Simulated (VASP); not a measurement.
# KF: band edges, masses and strain, part 8 of 8

Aim: the gap of KF, the masses at its band edges and their response to strain. The start is a cell from a database of measured crystal structures.

VASP 6.6.1, plane waves and PAW; the level of theory is named at each step.

So far, least gap on mesh and path (eV): step 3 (bands on a dense mesh) 6.17; step 8 (k-mesh 10×10×10, points per path segment 16) 6.17; step 10 (k-mesh 10×10×10, points per path segment 16, strain hydrostatic …) 6.24; step 14 (k-mesh 10×10×10, points per path segment 16, strain along x …) 6.19; step 16 (k-mesh 10×10×10, points per path segment 16, strain along x 0.5 …) 6.14.

## Step 18: Orbitals for bands with HSE06

This step: PBE; plane waves and PAW (K_sv, F) (VASP 6.6.1).

The hybrid starts from PBE orbitals, which saves many expensive cycles.

File INCAR:

```
SYSTEM = KF
PREC = Accurate
ENCUT = 520
EDIFF = 1E-05
NELM = 100
ISMEAR = 0
SIGMA = 0.02
LREAL = .FALSE.
ALGO = Normal
GGA = PE
NBANDS = 14
LORBIT = 11
LWAVE = .TRUE.
LCHARG = .FALSE.
KPAR = 4
```

File POSCAR:

```
KF
1.0
    0.0000000000      2.6718500000      2.6718500000
    2.6718500000      0.0000000000      2.6718500000
    2.6718500000      2.6718500000      0.0000000000
K F
1 1
Direct
    0.0000000000      0.0000000000      0.0000000000
    0.5000000000      0.5000000000      0.5000000000
```

File KPOINTS:

```
Automatic mesh
0
Gamma
6 6 6
0 0 0
```

Potentials, in the order of the species: K_sv and F (PBE family, release 64).

The run is started by

```bash
> mpirun -np 4 vasp_std
```

What it wrote:

```text
[... set-up lines as in an earlier step ...]
 entering main loop
       N       E                     dE             d eps       ncg     rms          rms(c)
DAV:   1     0.108699950911E+03    0.10870E+03   -0.83476E+03   448   0.111E+03
DAV:   2    -0.507229800302E+01   -0.11377E+03   -0.10499E+03   586   0.301E+02
DAV:   3    -0.942570932687E+01   -0.43534E+01   -0.43341E+01   564   0.524E+01
DAV:   4    -0.955259113800E+01   -0.12688E+00   -0.12687E+00   634   0.797E+00
DAV:   5    -0.955350350564E+01   -0.91237E-03   -0.91236E-03   552   0.794E-01    0.633E+00
DAV:   6    -0.831989711931E+01    0.12336E+01   -0.37441E+00   484   0.158E+01    0.394E+00
DAV:   7    -0.829130908683E+01    0.28588E-01   -0.79096E-02   542   0.241E+00    0.228E+00
DAV:   8    -0.828790399080E+01    0.34051E-02   -0.54066E-02   502   0.241E+00    0.207E-01
DAV:   9    -0.828939953033E+01   -0.14955E-02   -0.49689E-03   544   0.584E-01    0.120E-01
DAV:  10    -0.828986641439E+01   -0.46688E-03   -0.56999E-04   516   0.207E-01    0.605E-02
DAV:  11    -0.829002149502E+01   -0.15508E-03   -0.17330E-04   460   0.105E-01    0.185E-02
DAV:  12    -0.829001529712E+01    0.61979E-05   -0.25562E-05   574   0.445E-02
   1 F= -.82900153E+01 E0= -.82900153E+01  d E =-.158310E-12
 writing wavefunctions
```

Run time: 4.4 s. Hardware: 4 MPI ranks of AMD EPYC 7R43, shared host; peak memory 0.49 GiB.

OUTCAR, selected parts (step 18):

```text
   k-points           NKPTS =     16   k-points in BZ     NKDIM =     16   number of bands    NBANDS=     14

   NELECT =      16.0000    total number of electrons

 E-fermi :  -2.7157

 k-point     1 :       0.0000    0.0000    0.0000
  band No.  band energies     occupation
    ...
      4     -12.1920      2.00000
      5     -12.1920      2.00000
      6      -2.8067      2.00000
      7      -2.8067      2.00000
      8      -2.8067      2.00000
      9       3.3596      0.00000
     10       7.8747      0.00000
     11       7.8747      0.00000
     12       7.8747      0.00000
     13       9.5468      0.00000
    ...

  Total        0.3497230      0.3497230      0.3497230      0.0000000     -0.0000000      0.0000000
  in kB       14.6881981     14.6881981     14.6881981      0.0000000     -0.0000000      0.0000000
  external PRESSURE =      14.6881981 kB  Pullay stress =       0.0000000 kB

  FREE ENERGIE OF THE ION-ELECTRON SYSTEM (eV)
  ---------------------------------------------------
  free  energy   TOTEN  =        -8.2900152971 eV

  energy  without entropy=       -8.2900152971  energy(sigma->0) =       -8.29001530

[... 8 parts as in an earlier step ...]

[... 9 further parts left out ...]
```

Numbers from this step:

```yaml
scf_cycles: 12
bands: 14
irreducible_k_points: 16
symmetry_operations: 48
free_energy_toten: -8.290 eV
fermi_energy: -2.716 eV
pressure: 1.469 GPa
gap_on_the_k_mesh: 6.166 eV
least_direct_gap_on_the_k_mesh: 6.166 eV
```

At this level the gap is 6.17 eV on the k-mesh of the self-consistent run, which can miss the band edges.

## Step 19: Bands with HSE06

This step: HSE06; plane waves and PAW (K_sv, F) (VASP 6.6.1).

A quarter of screened exact exchange corrects much of the semilocal gap error; its cost forces a coarser mesh.

File INCAR:

```
SYSTEM = KF
PREC = Accurate
ENCUT = 520
EDIFF = 1E-06
NELM = 100
ISMEAR = 0
SIGMA = 0.02
LREAL = .FALSE.
ALGO = Normal
LHFCALC = .TRUE.
AEXX = 0.25
GGA = PE
HFSCREEN = 0.2
LASPH = .TRUE.
NBANDS = 14
PRECFOCK = Fast
LORBIT = 11
LWAVE = .FALSE.
LCHARG = .FALSE.
KPAR = 4
ISIF = 2
```

POSCAR is that of step 18.

KPOINTS is that of step 18.

File KPOINTS_OPT:

```
Line mode
8
Line-mode
Reciprocal
  0.00000000   0.00000000   0.00000000 GAMMA
  0.50000000   0.00000000   0.50000000 X

  0.50000000   0.00000000   0.50000000 X
  0.50000000   0.25000000   0.75000000 W

  0.50000000   0.25000000   0.75000000 W
  0.37500000   0.37500000   0.75000000 K

  0.37500000   0.37500000   0.75000000 K
  0.00000000   0.00000000   0.00000000 GAMMA

  0.00000000   0.00000000   0.00000000 GAMMA
  0.50000000   0.50000000   0.50000000 L

  0.50000000   0.50000000   0.50000000 L
  0.62500000   0.25000000   0.62500000 U

  0.62500000   0.25000000   0.62500000 U
  0.50000000   0.25000000   0.75000000 W

  0.50000000   0.25000000   0.75000000 W
  0.50000000   0.50000000   0.50000000 L

  0.50000000   0.50000000   0.50000000 L
  0.37500000   0.37500000   0.75000000 K

  0.62500000   0.25000000   0.62500000 U
  0.50000000   0.00000000   0.50000000 X
```

The WAVECAR or CHGCAR of an earlier step is read.

The run is started by

```bash
> mpirun -np 4 vasp_std
```

What it wrote:

```text
[banner, memory and clock lines left out]
running    4 mpi-ranks, on    1 nodes
 distrk:  each k-point on    1 cores,    4 groups
 distr:  one band on    1 cores,    1 groups

 POSCAR found type information on POSCAR K F
 POSCAR found :  2 types and       2 ions
 LDA part: xc-table for (Slater+PW92), standard interpolation
 found WAVECAR, reading the header
 POSCAR, INCAR and KPOINTS ok, starting setup
 FFT: planning ... GRIDC
 FFT: planning ... GRID_SOFT
 FFT: planning ... GRID
 reading WAVECAR
 the WAVECAR file was read successfully
 initial charge from wavefunction
 entering main loop
       N       E                     dE             d eps       ncg     rms          rms(c)
DAV:   1    -0.998687052907E+01   -0.99869E+01   -0.15169E-01   494   0.520E+00    0.145E+00
DAV:   2    -0.998209081850E+01    0.47797E-02   -0.17080E-02   580   0.125E+00    0.757E-01
DAV:   3    -0.998157014883E+01    0.52067E-03   -0.29835E-03   520   0.453E-01    0.404E-01
DAV:   4    -0.998135922091E+01    0.21093E-03   -0.18520E-04   614   0.132E-01    0.234E-01
DAV:   5    -0.998126313872E+01    0.96082E-04   -0.12552E-04   520   0.101E-01    0.138E-01
DAV:   6    -0.998123774176E+01    0.25397E-04   -0.12992E-05   490   0.395E-02    0.810E-02
DAV:   7    -0.998122874421E+01    0.89975E-05   -0.37812E-06   490   0.207E-02    0.475E-02
DAV:   8    -0.998122653170E+01    0.22125E-05   -0.17122E-06   460   0.133E-02    0.284E-02
DAV:   9    -0.998122605364E+01    0.47806E-06   -0.57622E-07   320   0.822E-03
   1 F= -.99812261E+01 E0= -.99812261E+01  d E =-.230861E-14
 Start KPOINTS_OPT (optional k-point list driver)
k-point batch [1-16\80]
       N       E                     dE             ncg
DAV:   1    -0.141246090522E+04   -0.86828E+04      448
DAV:   2    -0.348715303277E+04   -0.20747E+04      550
DAV:   3    -0.360487215799E+04   -0.11772E+03      556
DAV:   4    -0.360827136892E+04   -0.33992E+01      726
DAV:   5    -0.360832488768E+04   -0.53519E-01      586
DAV:   6    -0.360832585182E+04   -0.96414E-03      726
DAV:   7    -0.360832587633E+04   -0.24511E-04      514
DAV:   8    -0.360832587660E+04   -0.26621E-06      392
[...]
k-point batch [65-80\80]
       N       E                     dE             ncg
DAV:   1    -0.142756261286E+04   -0.11081E+05      448
DAV:   2    -0.350633808999E+04   -0.20788E+04      526
DAV:   3    -0.361860969868E+04   -0.11227E+03      622
DAV:   4    -0.362243799285E+04   -0.38283E+01      744
DAV:   5    -0.362250989587E+04   -0.71903E-01      640
DAV:   6    -0.362251133192E+04   -0.14360E-02      744
DAV:   7    -0.362251137307E+04   -0.41156E-04      546
DAV:   8    -0.362251137353E+04   -0.45790E-06      458
```

Elapsed: 17 min, on 4 MPI ranks; peak memory 1.2 GiB.

From OUTCAR (step 19):

```text
   k-points           NKPTS =     16   k-points in BZ     NKDIM =    216   number of bands    NBANDS=     14

   NELECT =      16.0000    total number of electrons

  exchange ACFDT corr.  =         0.00000000  see jH, gK, PRB 81, 115126

 E-fermi :  -4.3067

 k-point     1 :       0.0000    0.0000    0.0000
  band No.  band energies     occupation
    ...
      4     -13.9405      2.00000
      5     -13.9405      2.00000
      6      -4.4067      2.00000
      7      -4.4066      2.00000
      8      -4.4066      2.00000
      9       3.7803      0.00000
     10       8.6319      0.00000
     11       8.6319      0.00000
     12       8.6319      0.00000
     13      10.4725      0.00000
    ...

  Total        0.1353710      0.1353710      0.1353710     -0.0000000      0.0000000     -0.0000000
  in kB        5.6855155      5.6855155      5.6855155     -0.0000000      0.0000000     -0.0000000
  external PRESSURE =       5.6855155 kB  Pullay stress =       0.0000000 kB

 POSITION                                       TOTAL-FORCE (eV/Angst)
 -----------------------------------------------------------------------------------
      0.00000      0.00000      0.00000         0.000000     -0.000000      0.000000
      2.67185      2.67185      2.67185        -0.000000      0.000000     -0.000000
 -----------------------------------------------------------------------------------
    total drift:                               -0.000000     -0.000000     -0.000000

  FREE ENERGIE OF THE ION-ELECTRON SYSTEM (eV)
  ---------------------------------------------------
  free  energy   TOTEN  =        -9.9812260536 eV

  energy  without entropy=       -9.9812260536  energy(sigma->0) =       -9.98122605

[... 7 parts as in an earlier step ...]

[... 9 further parts left out ...]
```

The PAW data sets were made with PBE, which is usual practice but a small mismatch for other functionals.

Numbers from this step:

```
SCF cycles                        : 9
free energy (TOTEN)               : -9.981 eV
Fermi energy                      : -4.307 eV
pressure                          : 0.5686 GPa
least gap on mesh and path        : 8.186 eV
least direct gap on mesh and path : 8.187 eV
```

The electronic bands at the labelled points (eV, zero at the valence-band top; v1 is the highest filled band, c1 the lowest empty one):

```tsv
point	v3	v2	v1	c1	c2	c3	c4
Γ	0.00	0.00	0.00	8.19	13.04	13.04	13.04
0.43 of the way	-0.45	-0.04	-0.04	9.63	11.66	14.23	14.23
X	-0.20	-0.05	-0.05	10.34	12.65	13.95	16.28
0.43 of the way	-0.19	-0.19	-0.08	10.67	12.99	13.41	16.25
W	-0.41	-0.15	-0.15	11.92	11.92	13.63	15.95
0.57 of the way	-0.37	-0.18	-0.17	11.28	12.66	13.53	16.13
K	-0.33	-0.20	-0.18	11.11	12.93	13.47	16.25
0.43 of the way	-0.59	-0.31	-0.10	10.73	12.01	14.22	14.36
Γ	0.00	0.00	0.00	8.19	13.04	13.04	13.04
0.57 of the way	-0.51	-0.22	-0.22	10.09	12.27	14.00	14.00
L	-0.78	-0.35	-0.35	11.23	12.69	14.57	14.57
0.43 of the way	-0.64	-0.31	-0.29	11.42	12.42	14.33	14.93
U	-0.33	-0.20	-0.18	11.11	12.93	13.47	16.25
0.57 of the way	-0.39	-0.17	-0.16	11.40	12.49	13.56	16.07
W	-0.41	-0.15	-0.15	11.92	11.92	13.63	15.95
0.43 of the way	-0.52	-0.26	-0.23	11.65	12.17	14.02	15.48
L	-0.78	-0.35	-0.35	11.23	12.69	14.57	14.57
0.57 of the way	-0.56	-0.29	-0.25	11.49	12.36	14.15	15.20
K	-0.33	-0.20	-0.18	11.11	12.93	13.47	16.25
jump to U	-0.33	-0.20	-0.18	11.11	12.93	13.47	16.25
0.43 of the way	-0.19	-0.16	-0.11	10.63	12.96	13.50	16.28
X	-0.20	-0.05	-0.05	10.34	12.65	13.95	16.28
```

Of the projections kept (K, F), the largest for each band there; the rest of the weight can lie on other orbitals:

```tsv
point	v3	v2	v1	c1	c2	c3	c4
Γ	F 0.99	F 0.99	F 0.99	K 0.69	K 1.00	K 1.00	K 1.00
X	F 0.93	F 0.96	F 0.96	K 1.00	K 0.87	K 0.53	K 1.00
W	F 0.99	F 0.94	F 0.94	K 0.85	K 0.85	K 0.90	K 0.81
K	F 0.97	F 0.97	F 0.94	K 0.89	K 0.75	K 0.87	K 0.93
Γ	F 0.99	F 0.99	F 0.99	K 0.69	K 1.00	K 1.00	K 1.00
L	F 0.98	F 0.99	F 0.99	K 0.62	K 0.85	K 0.91	K 0.91
```

The electronic bands as a text plot (rows in eV, shown from -0.8 to 13.0 only):

```
   12.8 |++      +++   +++     ++++++   ++++  +++     ++++   + ++
   12.2 |  +    +    ++   +++++      +++    ++   +++++    +++
   11.6 |   +  +     +++  ++               +++   + ++++   +++
   11.0 |    ++     +   ++             ++++   +++      +++   ++
   10.4 |    +++++++        ++                                 ++
    9.9 |   +                 +       +
    9.3 |                            +
    8.7 |  +                   +    +
    8.1 |++                     ++++
    7.6 |
    7.0 |
    6.4 |
    5.8 |
    5.3 |
    4.7 |
    4.1 |
    3.5 |
    3.0 |
    2.4 |
    1.8 |
    1.2 |
    0.7 |
    0.1 |*****************************        *******        ****
   -0.5 |  ******   ************     **************************
         Γ       X    W  K        Γ      L     U  W     L   K|U X
```

At this level the gap is 8.19 eV.

## Step 20: Summary of results

- gap, PBE: 6.17 eV
- gap with spin-orbit coupling: 6.14 eV
- gap, HSE06 without spin-orbit coupling: 8.19 eV
- electron masses, over edge bands and x, y, z, with spin-orbit coupling: 0.55 to 0.55 electron masses
- hole masses, over edge bands and x, y, z, with spin-orbit coupling: 1.5 to 15 electron masses
- mean electronic dielectric constant: 1.98

**Reading.** In this Fm-3m structure, which need not be the stable phase, the PBE gap is 6.17 eV and direct. Spin-orbit coupling changes the gap by -0.02 eV. HSE06, on a coarser mesh, gives 8.19 eV, 2.02 eV more. The two step lengths give masses within 3 % of each other, so the edges are near parabolic along x, y and z; other directions were not tested. The strain series leaves spin-orbit coupling out, which changes how the degenerate top splits under uniaxial strain, so those slopes would differ with it. Stretching all axes by 0.5 % moves the gap by -78 meV. Where a small direct gap sets a mass, a semilocal functional that makes the gap too small makes the mass too light; phonons, excitons and temperature are left out.

[Lines on the potential files, build, host, timing and source positions are cut from VASP's logs without a mark.]

[Logs are printed without paths, hosts, clocks, repeated set-up lines and the standing remarks that a program may print on its own settings, such as how far it seeks lower states.]

[Hosts, paths, dates, database ids (printed as entryN), source tags and the programs' standing remarks are cut or masked in the printed files.]

[In band tables of VASP the shares of atoms and orbitals are scaled to a sum of 1 inside the atoms' spheres.]
